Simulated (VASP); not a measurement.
# NaMgSO4F (P1) in VASP: further runs, part 2 of 2

VASP 6.6.1. The steps go on from the part before.

## (3) Single point, PBEsol

Input file INCAR:

```
PREC = Accurate
ENCUT = 520
EDIFF = 1E-7
ISMEAR = -1
SIGMA = 0.05
LREAL = Auto
LASPH = True
NELM = 80
ALGO = Normal
ISIF = 2
LWAVE = False
LCHARG = False
GGA = PS
NBANDS = 114
```

Input file KPOINTS:

```
Automatic mesh
0
Gamma
  1 1 1
```

Input file POSCAR:

```
NaMgSO4F
1.0
    0.4705190000      4.3214690000      6.5684890000
    0.4705190000     -4.3214690000      6.5684890000
    6.7726260000      0.0000000000      0.0000000000
Na Mg S O F
4 4 4 16 4
Direct
    0.9583351975      0.2939314958      0.3431290503
    0.5206857568      0.1963284607      0.1236198762
    0.4573404292      0.8128908219      0.8695492800
    0.0771081585      0.7177930737      0.5666906555
   -0.0023123498     -0.0112676379     -0.0454344235
    0.2385892464      0.2502750875      0.7230843756
    0.5146396668      0.4728020417      0.4535596554
    0.7387353596      0.7537996815      0.2208203886
    0.3102186301      0.9449102130      0.3380428850
    0.1906559197      0.5702953432      0.1091538161
    0.7993854416      0.4446449587      0.8476712076
    0.6800394225      0.0331991929      0.6016141567
    0.3756738737      0.7886121592      0.4861897438
    0.4653670796      0.9177364013      0.1793725998
    0.1625101401      0.7194735246      0.9552144069
    0.0397389116      0.6041534660      0.2673167546
    0.1361156445      0.9439196574      0.2593562482
    0.2659137741      0.1227448656      0.4279032572
    0.3681696646      0.5404259043      0.2033020163
    0.2173166364      0.3832324396      0.0314103051
    0.8412742673      0.2959735837     -0.0009740272
    0.9607663459      0.3932741343      0.6861589917
    0.6639727359      0.1859639847      0.4502963288
    0.5154146995      0.0953954884      0.7359039464
    0.6269730644      0.4834801920      0.7410435250
    0.7730466812      0.6148828716      0.9478233074
    0.8581395271     -0.0030722506      0.7143867977
    0.7026846982      0.8515692558      0.5240794315
    0.7072311028      0.5365252618      0.3238018752
    0.8051111626      0.9415462498      0.1095534437
    0.1858685895      0.0438798352      0.8374741202
    0.3250275450      0.4342033831      0.5950376446
```

Potentials or basis: VASP PAW PBE potentials, release 64 (Na_pv, Mg, S, O, F).

On the command line:

```sh
> cat potpaw_PBE.64/Na_pv/POTCAR potpaw_PBE.64/Mg/POTCAR potpaw_PBE.64/S/POTCAR potpaw_PBE.64/O/POTCAR potpaw_PBE.64/F/POTCAR > POTCAR
> mpirun -np 1 vasp_gam > vasp.out
```

OUTCAR:

```text
PREC = Accurate
   ENCUT = 520
   EDIFF = 1E-7
   ISMEAR = -1
   LREAL = Auto
   LASPH = True
   NELM = 80
   ISIF = 2
   GGA = PS

 ion  position               nearest neighbor table
   1  0.958  0.294  0.343-  29 2.14  18 2.34
   2  0.521  0.196  0.124-  30 2.34  20 2.35   7 3.20
   3  0.457  0.813  0.870-  31 2.20  14 2.31
   4  0.077  0.718  0.567-  32 2.32  16 2.34
   5  0.998  0.989  0.955-  31 1.83  30 1.94  15 2.00  27 2.00  21 2.27  17 2.33  10 3.17   6 3.56
[... 375 lines left out ...]
  -------------------------------------------------------------------------------------
  Total       -5.0886292     -3.8197053     -7.6080759      0.8396569     -1.5679024      0.2101644
  in kB      -21.2044697    -15.9168259    -31.7030797      3.4988755     -6.5334960      0.8757613
  external PRESSURE =     -22.9414585 kB  Pullay stress =       0.0000000 kB

 VOLUME and BASIS-vectors are now :
 -----------------------------------------------------------------------------
  energy-cutoff  :      520.00
  volume of cell :      384.49
      direct lattice vectors                 reciprocal lattice vectors
     0.470519000  4.321469000  6.568489000     0.000000000  0.115701397  0.076121007
     0.470519000 -4.321469000  6.568489000     0.000000000 -0.115701397  0.076121007
     6.772626000  0.000000000  0.000000000     0.147653215  0.000000000 -0.010576807

 POSITION                                       TOTAL-FORCE (eV/Angst)
 -----------------------------------------------------------------------------------
      2.91310      2.87120      8.22550        -0.073451      0.082899      0.037386
      1.17460      1.40170      4.70970        -0.134172      0.186087      0.151511
      6.48680     -1.53650      8.34350        -0.469594      0.308039     -0.265183
      4.21200     -2.76870      5.22130         0.039888      0.048645     -0.036049
      7.39956      0.03870     13.04778         0.949039     -1.005607     -0.545749
      5.12720     -0.05050      3.21110        -0.093273     -0.376604      0.212147
[... 24 lines left out ...]
      5.78000      0.61360      1.50910        -0.223112      0.233973      0.939108
      4.38720     -0.47180      4.98700         0.414073     -0.767747     -0.906147
 -----------------------------------------------------------------------------------
    total drift:                                0.003911      0.002397     -0.000411

  FREE ENERGIE OF THE ION-ELECTRON SYSTEM (eV)
  ---------------------------------------------------
  free  energy   TOTEN  =      -191.7347563789 eV

  energy  without entropy=     -191.7347563788  energy(sigma->0) =     -191.73475638
```

stdout:

```text
POSCAR found type information on POSCAR NaMgS O F
 POSCAR found :  5 types and      32 ions
 scaLAPACK will be used
 -----------------------------------------------------------------------------
|                                                                             |
|                                                                             |
|     You enforced a specific xc type in the INCAR file but a different       |
|     I HOPE YOU KNOW WHAT YOU ARE DOING!                                     |
|                                                                             |
 -----------------------------------------------------------------------------

 LDA part: xc-table for (Slater+PW92), standard interpolation
 POSCAR, INCAR and KPOINTS ok, starting setup
 FFT: planning ... GRIDC
 FFT: planning ... GRID_SOFT
 FFT: planning ... GRID
 WAVECAR not read
 entering main loop
```

Wall time 2.1 min (1 thread of AMD EPYC 7R43 (Zen 3), shared host); peak memory 0.37 GiB.

What came out:

- Free energy: -191.7348 eV
- Pressure: -2.3 GPa
- Largest force: 2.889 eV/Å
- Band gap on the k mesh: 5.17 eV, direct

Forces in eV/Å, atoms in the order of the input:
```
Na  -0.073  0.083  0.037
Na  -0.134  0.186  0.152
Na  -0.470  0.308 -0.265
Na   0.040  0.049 -0.036
Mg   0.949 -1.006 -0.546
Mg  -0.093 -0.377  0.212
Mg   0.483 -0.209  1.191
Mg   0.375  0.839 -0.319
S   -0.119  0.977 -1.575
S    1.050  2.255 -1.466
S   -2.465 -0.130  1.182
S    0.940  1.996  1.865
O    0.176 -0.053 -0.040
O    0.490 -0.925 -0.750
O   -0.348  0.172 -0.939
O   -0.801 -0.514  0.676
O   -0.356 -0.076  1.259
O    0.363 -0.546  0.803
O   -0.394 -0.013 -0.317
O   -0.794 -0.775  1.002
O    0.443  1.305 -1.309
O    1.581 -1.106 -0.504
O   -0.226  0.419 -0.652
O    0.983 -0.002 -0.282
O    0.397  0.517 -0.071
O   -0.210 -0.321  0.815
O   -1.647 -1.384 -1.466
O   -0.518 -0.563  1.241
F    0.305 -0.102 -0.323
F   -0.118 -0.472  0.392
F   -0.223  0.234  0.939
F    0.414 -0.768 -0.906
```

Levels at points of the mesh, in eV from the valence-band top:
```csv
k point,band 88,band 89,band 90,band 91,band 92,band 93,band 94,band 95,band 96,band 97
"(0.00, 0.00, 0.00)",-0.34,-0.25,-0.18,-0.13,0.00,5.17,7.42,7.44,7.70,7.94
```

Caveat: the k mesh is coarse (spacing up to 0.93 Å⁻¹), so the values aren't converged; the PAW data sets were made with another functional, which shifts forces and pressure a little; an odd mesh through Γ misses points on the zone boundary, where band edges often lie.

## (4) Single point, PBEsol

Input file INCAR:

```
  PREC = Accurate
  ENCUT = 520
  EDIFF = 1E-6
  ISMEAR = -1
  SIGMA = 0.05
  LREAL = Auto
  LASPH = T
  NELM = 60
  ALGO = Normal
  ISIF = 2
  LWAVE = F
  LCHARG = F
  GGA = PS
  NBANDS = 114
```

Input file KPOINTS:

```
regular mesh
0
Gamma
  1 1 1
```

Input file POSCAR:

```
NaMgSO4F
1.0
    0.4705190000      4.3214690000      6.5684890000
    0.4705190000     -4.3214690000      6.5684890000
    6.7726260000      0.0000000000      0.0000000000
Na Mg S O F
4 4 4 16 4
Direct
    0.9605816091      0.2340462574      0.3792922998
    0.5258028616      0.1965398263      0.0357503930
    0.4553390166      0.8073258063      0.8359227588
    0.0560852210      0.7393945309      0.6081114862
   -0.0123066072      0.0180765796     -0.0007699940
    0.2315841950      0.2626847305      0.7246283907
    0.5029808861      0.5087890963      0.4890042651
    0.7538462344      0.7357505359      0.2212755314
    0.3198682597      0.9474094963      0.3419385239
    0.2090236020      0.5597376763      0.0740899043
    0.8126963144      0.4624219054      0.8337582277
    0.6923342888      0.0551435558      0.5864486644
    0.3475827903      0.7887059361      0.4907630459
    0.4761553831      0.9125810523      0.2009372910
    0.1983569282      0.7168611683      0.9334595615
    0.0484245529      0.6064292499      0.2211961569
    0.1542852857      0.9772230414      0.2245072788
    0.2748861864      0.1204711020      0.4474153576
    0.3827087641      0.4981787582      0.1779702118
    0.2086867055      0.4078782305     -0.0451384023
    0.8605457442      0.2941642660     -0.0103376444
    0.9550440032      0.4272373708      0.6794868564
    0.6408583453      0.2098243612      0.4407208701
    0.5346342340      0.0771046301      0.7232889047
    0.6420946102      0.4945290486      0.7344118770
    0.7763460013      0.6397026516      0.9333635438
    0.8627230062      0.0367075934      0.6747162495
    0.7456806866      0.8761687220      0.4962313050
    0.7126912081      0.5231028992      0.3298034459
    0.7893755446      0.9642697762      0.1155942403
    0.1851292089      0.0624163073      0.8451707109
    0.3049184206      0.4618789357      0.5949992329
```

On the command line:

```sh
> cat potpaw_PBE.64/Na_pv/POTCAR potpaw_PBE.64/Mg/POTCAR potpaw_PBE.64/S/POTCAR potpaw_PBE.64/O/POTCAR potpaw_PBE.64/F/POTCAR > POTCAR
> mpirun -np 1 vasp_gam > vasp.out
```

It took 2 min on 1 thread of AMD EPYC 7R43 (Zen 3), shared host; peak memory 0.37 GiB.

The run converged. Its results:

| Quantity | Value |
| --- | --- |
| Free energy | -191.3390 eV |
| Pressure | 0.3 GPa |
| Largest force | 3.724 eV/Å |
| Band gap on the k mesh | 5.21 eV, direct |

Forces on the atoms (eV/Å):
```
Na   0.114 -1.038  0.059
Na   0.547  0.085  0.273
Na   0.041 -0.165 -0.056
Na  -0.153  0.465 -0.207
Mg  -0.998  0.725  0.221
Mg  -1.074  0.189  0.614
Mg  -1.213  0.829  0.040
Mg   0.131  0.330  0.809
S    0.518 -1.598 -1.453
S    0.562 -0.579 -0.594
S    3.338 -0.022 -1.650
S   -1.639  0.536 -0.660
O   -0.620 -0.243  0.804
O   -0.414  0.940  0.438
O    0.170 -1.032 -0.287
O   -0.435 -0.004  0.611
O    1.090  0.297 -0.038
O   -0.189  0.261 -0.113
O    0.239  0.419  0.228
O    0.794  0.630 -0.104
O   -1.837 -2.411  1.533
O   -1.088  1.835  1.284
O   -0.504 -0.739  0.665
O    1.822 -1.062 -0.410
O    0.162 -0.686 -1.337
O   -0.115  0.772 -0.465
O    2.260  0.457  1.846
O   -1.206  0.804 -1.491
F    0.228 -0.332  0.185
F   -0.480  0.250  0.046
F   -0.223  0.247  0.052
F    0.170 -0.162 -0.843
```

Stress tensor (GPa, compression positive):
```
 1.06 -1.26  1.51
-1.26 -0.13  2.59
 1.51  2.59  0.04
```

Levels at points of the mesh, in eV from the valence-band top:
| k point | band 88 | band 89 | band 90 | band 91 | band 92 | band 93 | band 94 | band 95 | band 96 | band 97 |
| --- | --- | --- | --- | --- | --- | --- | --- | --- | --- | --- |
| (0.00, 0.00, 0.00) | -0.30 | -0.26 | -0.17 | -0.05 | 0.00 | 5.21 | 7.28 | 7.76 | 7.88 | 8.07 |

Caveat: the k mesh is coarse (spacing up to 0.93 Å⁻¹), so the values aren't converged; the PAW data sets were made with another functional, which shifts forces and pressure a little; an odd mesh through Γ misses points on the zone boundary, where band edges often lie.

## (5) Single point, PBEsol

Input file INCAR:

```
PREC = Accurate ; ENCUT = 520
EDIFF = 1E-7 ; ISMEAR = -1
SIGMA = 0.05 ; LREAL = Auto
LASPH = T ; NELM = 80
ALGO = Normal ; ISIF = 2
LWAVE = F ; LCHARG = F
GGA = PS ; NBANDS = 114
```

KPOINTS is that of step 4.

Input file POSCAR:

```
NaMgSO4F
1.0
    0.4705190000      4.3214690000      6.5684890000
    0.4705190000     -4.3214690000      6.5684890000
    6.7726260000      0.0000000000      0.0000000000
Na Mg S O F
4 4 4 16 4
Direct
    0.9667212500      0.2980597370      0.3983087970
    0.5840395169      0.2385088652      0.0068179400
    0.4680548662      0.8189077822      0.8293030830
    0.0939191221      0.7433510629      0.6067880420
    0.0068449820     -0.0044243340      0.0015446061
    0.2394700399      0.2439592541      0.7178511455
    0.5124143750      0.4871914704      0.4627992831
    0.7736283489      0.7360948157      0.2290317768
    0.3173753473      0.9356373318      0.3414235080
    0.1935162646      0.5473542766      0.1025313274
    0.7893849652      0.4621814148      0.8485355959
    0.6950766526      0.0465703229      0.5892014422
    0.3864312411      0.7666954521      0.4795085365
    0.4612199918      0.8843862808      0.1765735598
    0.1428305673      0.7128913499      0.9533771065
    0.0480036896      0.5721541579      0.2714757835
    0.1312644122      0.9492732883      0.2831525736
    0.2939628770      0.1261032904      0.4086082543
    0.3762511823      0.5118069389      0.1855782057
    0.2255965311      0.3692282452      0.0191984086
    0.8541556453      0.2975856456     -0.0138522577
    0.9337270181      0.4284127373      0.6843412532
    0.6449009724      0.2131959202      0.4509254030
    0.5542114868      0.0823580499      0.7554354748
    0.6124811510      0.4971499986      0.7622298147
    0.7594781307      0.6169571500      0.9717738804
    0.8725553070      0.0098394111      0.6926436687
    0.7524203468      0.8743464789      0.4939406517
    0.7246821667      0.5417582582      0.3728709835
    0.8227491789      0.9468967778      0.1035858106
    0.2130852184      0.0172721743      0.8459071075
    0.3164408041      0.4268199367      0.5764206822
```

Potentials or basis: VASP PAW PBE potentials, release 64 (Na_pv, Mg, S, O, F).

On the command line:

```sh
> cat potpaw_PBE.64/Na_pv/POTCAR potpaw_PBE.64/Mg/POTCAR potpaw_PBE.64/S/POTCAR potpaw_PBE.64/O/POTCAR potpaw_PBE.64/F/POTCAR > POTCAR
> mpirun -np 1 vasp_gam > vasp.out
```

OUTCAR:

```text
PREC = Accurate
   ENCUT = 520
   EDIFF = 1E-7
   ISMEAR = -1
   LREAL = Auto
   LASPH = T
   NELM = 80
   ISIF = 2
   GGA = PS

 ion  position               nearest neighbor table
   1  0.967  0.298  0.398-  29 2.11  22 2.20   6 3.03
   2  0.584  0.239  0.007-  24 2.23  21 2.35   5 3.11
   3  0.468  0.819  0.829-  31 2.00   6 3.18
   4  0.094  0.743  0.607-  27 2.21
   5  0.007  0.996  0.002-  30 1.74  31 1.94  15 2.09  17 2.14  21 2.20  27 2.38   2 3.11   8 3.49
                             6 3.59
   6  0.239  0.244  0.718-  32 1.95  31 2.02  22 2.28  18 2.29  20 2.30  24 2.31   1 3.03   3 3.18
                             5 3.59
   7  0.512  0.487  0.463-  32 1.90  29 1.94  23 1.99  13 2.03  19 2.18  25 2.24   8 3.61
[... 372 lines left out ...]
  in kB      -10.8570096    -14.0954744      3.6140196    -17.6124895     15.1845540     21.5322934
  external PRESSURE =      -7.1128214 kB  Pullay stress =       0.0000000 kB

 VOLUME and BASIS-vectors are now :
 -----------------------------------------------------------------------------
  energy-cutoff  :      520.00
  volume of cell :      384.49
      direct lattice vectors                 reciprocal lattice vectors
     0.470519000  4.321469000  6.568489000     0.000000000  0.115701397  0.076121007
     0.470519000 -4.321469000  6.568489000     0.000000000 -0.115701397  0.076121007
     6.772626000  0.000000000  0.000000000     0.147653215  0.000000000 -0.010576807

 POSITION                                       TOTAL-FORCE (eV/Angst)
 -----------------------------------------------------------------------------------
      3.29270      2.88960      8.30770        -0.680505      0.205871     -0.195262
      0.43320      1.49320      5.40290         0.548883     -0.145370     -0.256088
      6.22210     -1.51620      8.45340         0.177417      1.020090      0.064512
      4.50350     -2.80650      5.49960        -0.336671      0.319791     -0.381764
      0.48212     -4.27277      6.58439        -1.060235      0.620126      1.800463
      5.08920     -0.01940      3.17540         0.286204     -0.032015      0.515471
[... 24 lines left out ...]
      5.83740      0.84620      1.51310        -0.400109     -1.587931      0.487440
      4.25360     -0.47700      4.88210         0.901729     -0.681739     -0.490002
 -----------------------------------------------------------------------------------
    total drift:                               -0.003433      0.022765     -0.006852

  FREE ENERGIE OF THE ION-ELECTRON SYSTEM (eV)
  ---------------------------------------------------
  free  energy   TOTEN  =      -190.3276515877 eV

  energy  without entropy=     -190.3276515877  energy(sigma->0) =     -190.32765159
```

It took 2.1 min on 1 thread of AMD EPYC 7R43 (Zen 3), shared host; peak memory 0.37 GiB.

Results:

```yaml
Free_energy: -190.3277 eV
Pressure: -0.7 GPa
Largest_force: 4.643 eV/Å
Band_gap_on_the_k_mesh: 4.87 eV, direct
```

Forces on the atoms (eV/Å):
```
Na  -0.681  0.206 -0.195
Na   0.549 -0.145 -0.256
Na   0.177  1.020  0.065
Na  -0.337  0.320 -0.382
Mg  -1.060  0.620  1.800
Mg   0.286 -0.032  0.515
Mg  -0.287 -0.106  0.239
Mg   0.048 -0.552 -0.043
S   -1.435  0.925  0.400
S    1.435  0.280  0.626
S    0.191  1.837  0.485
S    2.219  0.809  3.998
O    1.432 -1.760  0.628
O    0.207 -0.668  0.289
O    1.093  1.364 -1.360
O   -1.441 -0.138  1.357
O   -0.257 -0.336  0.727
O    1.027  1.162 -1.815
O    0.184 -0.619  0.603
O   -2.273  0.136 -0.913
O    0.247  0.809 -1.210
O    0.976  0.466  0.714
O    0.135  1.258 -0.528
O   -0.778 -0.945 -1.574
O   -0.567 -0.413 -1.264
O   -0.274 -0.825  1.555
O    0.256 -1.218  1.134
O   -2.062  0.283 -2.844
F   -0.387 -0.329 -0.506
F    0.874 -1.139 -2.241
F   -0.400 -1.588  0.487
F    0.902 -0.682 -0.490
```

Stress tensor (GPa, compression positive):
```
-1.09 -1.76  2.15
-1.76 -1.41  1.52
 2.15  1.52  0.36
```

Caveat: the k mesh is coarse (spacing up to 0.93 Å⁻¹), so the values aren't converged; the PAW data sets were made with another functional, which shifts forces and pressure a little; an odd mesh through Γ misses points on the zone boundary, where band edges often lie.
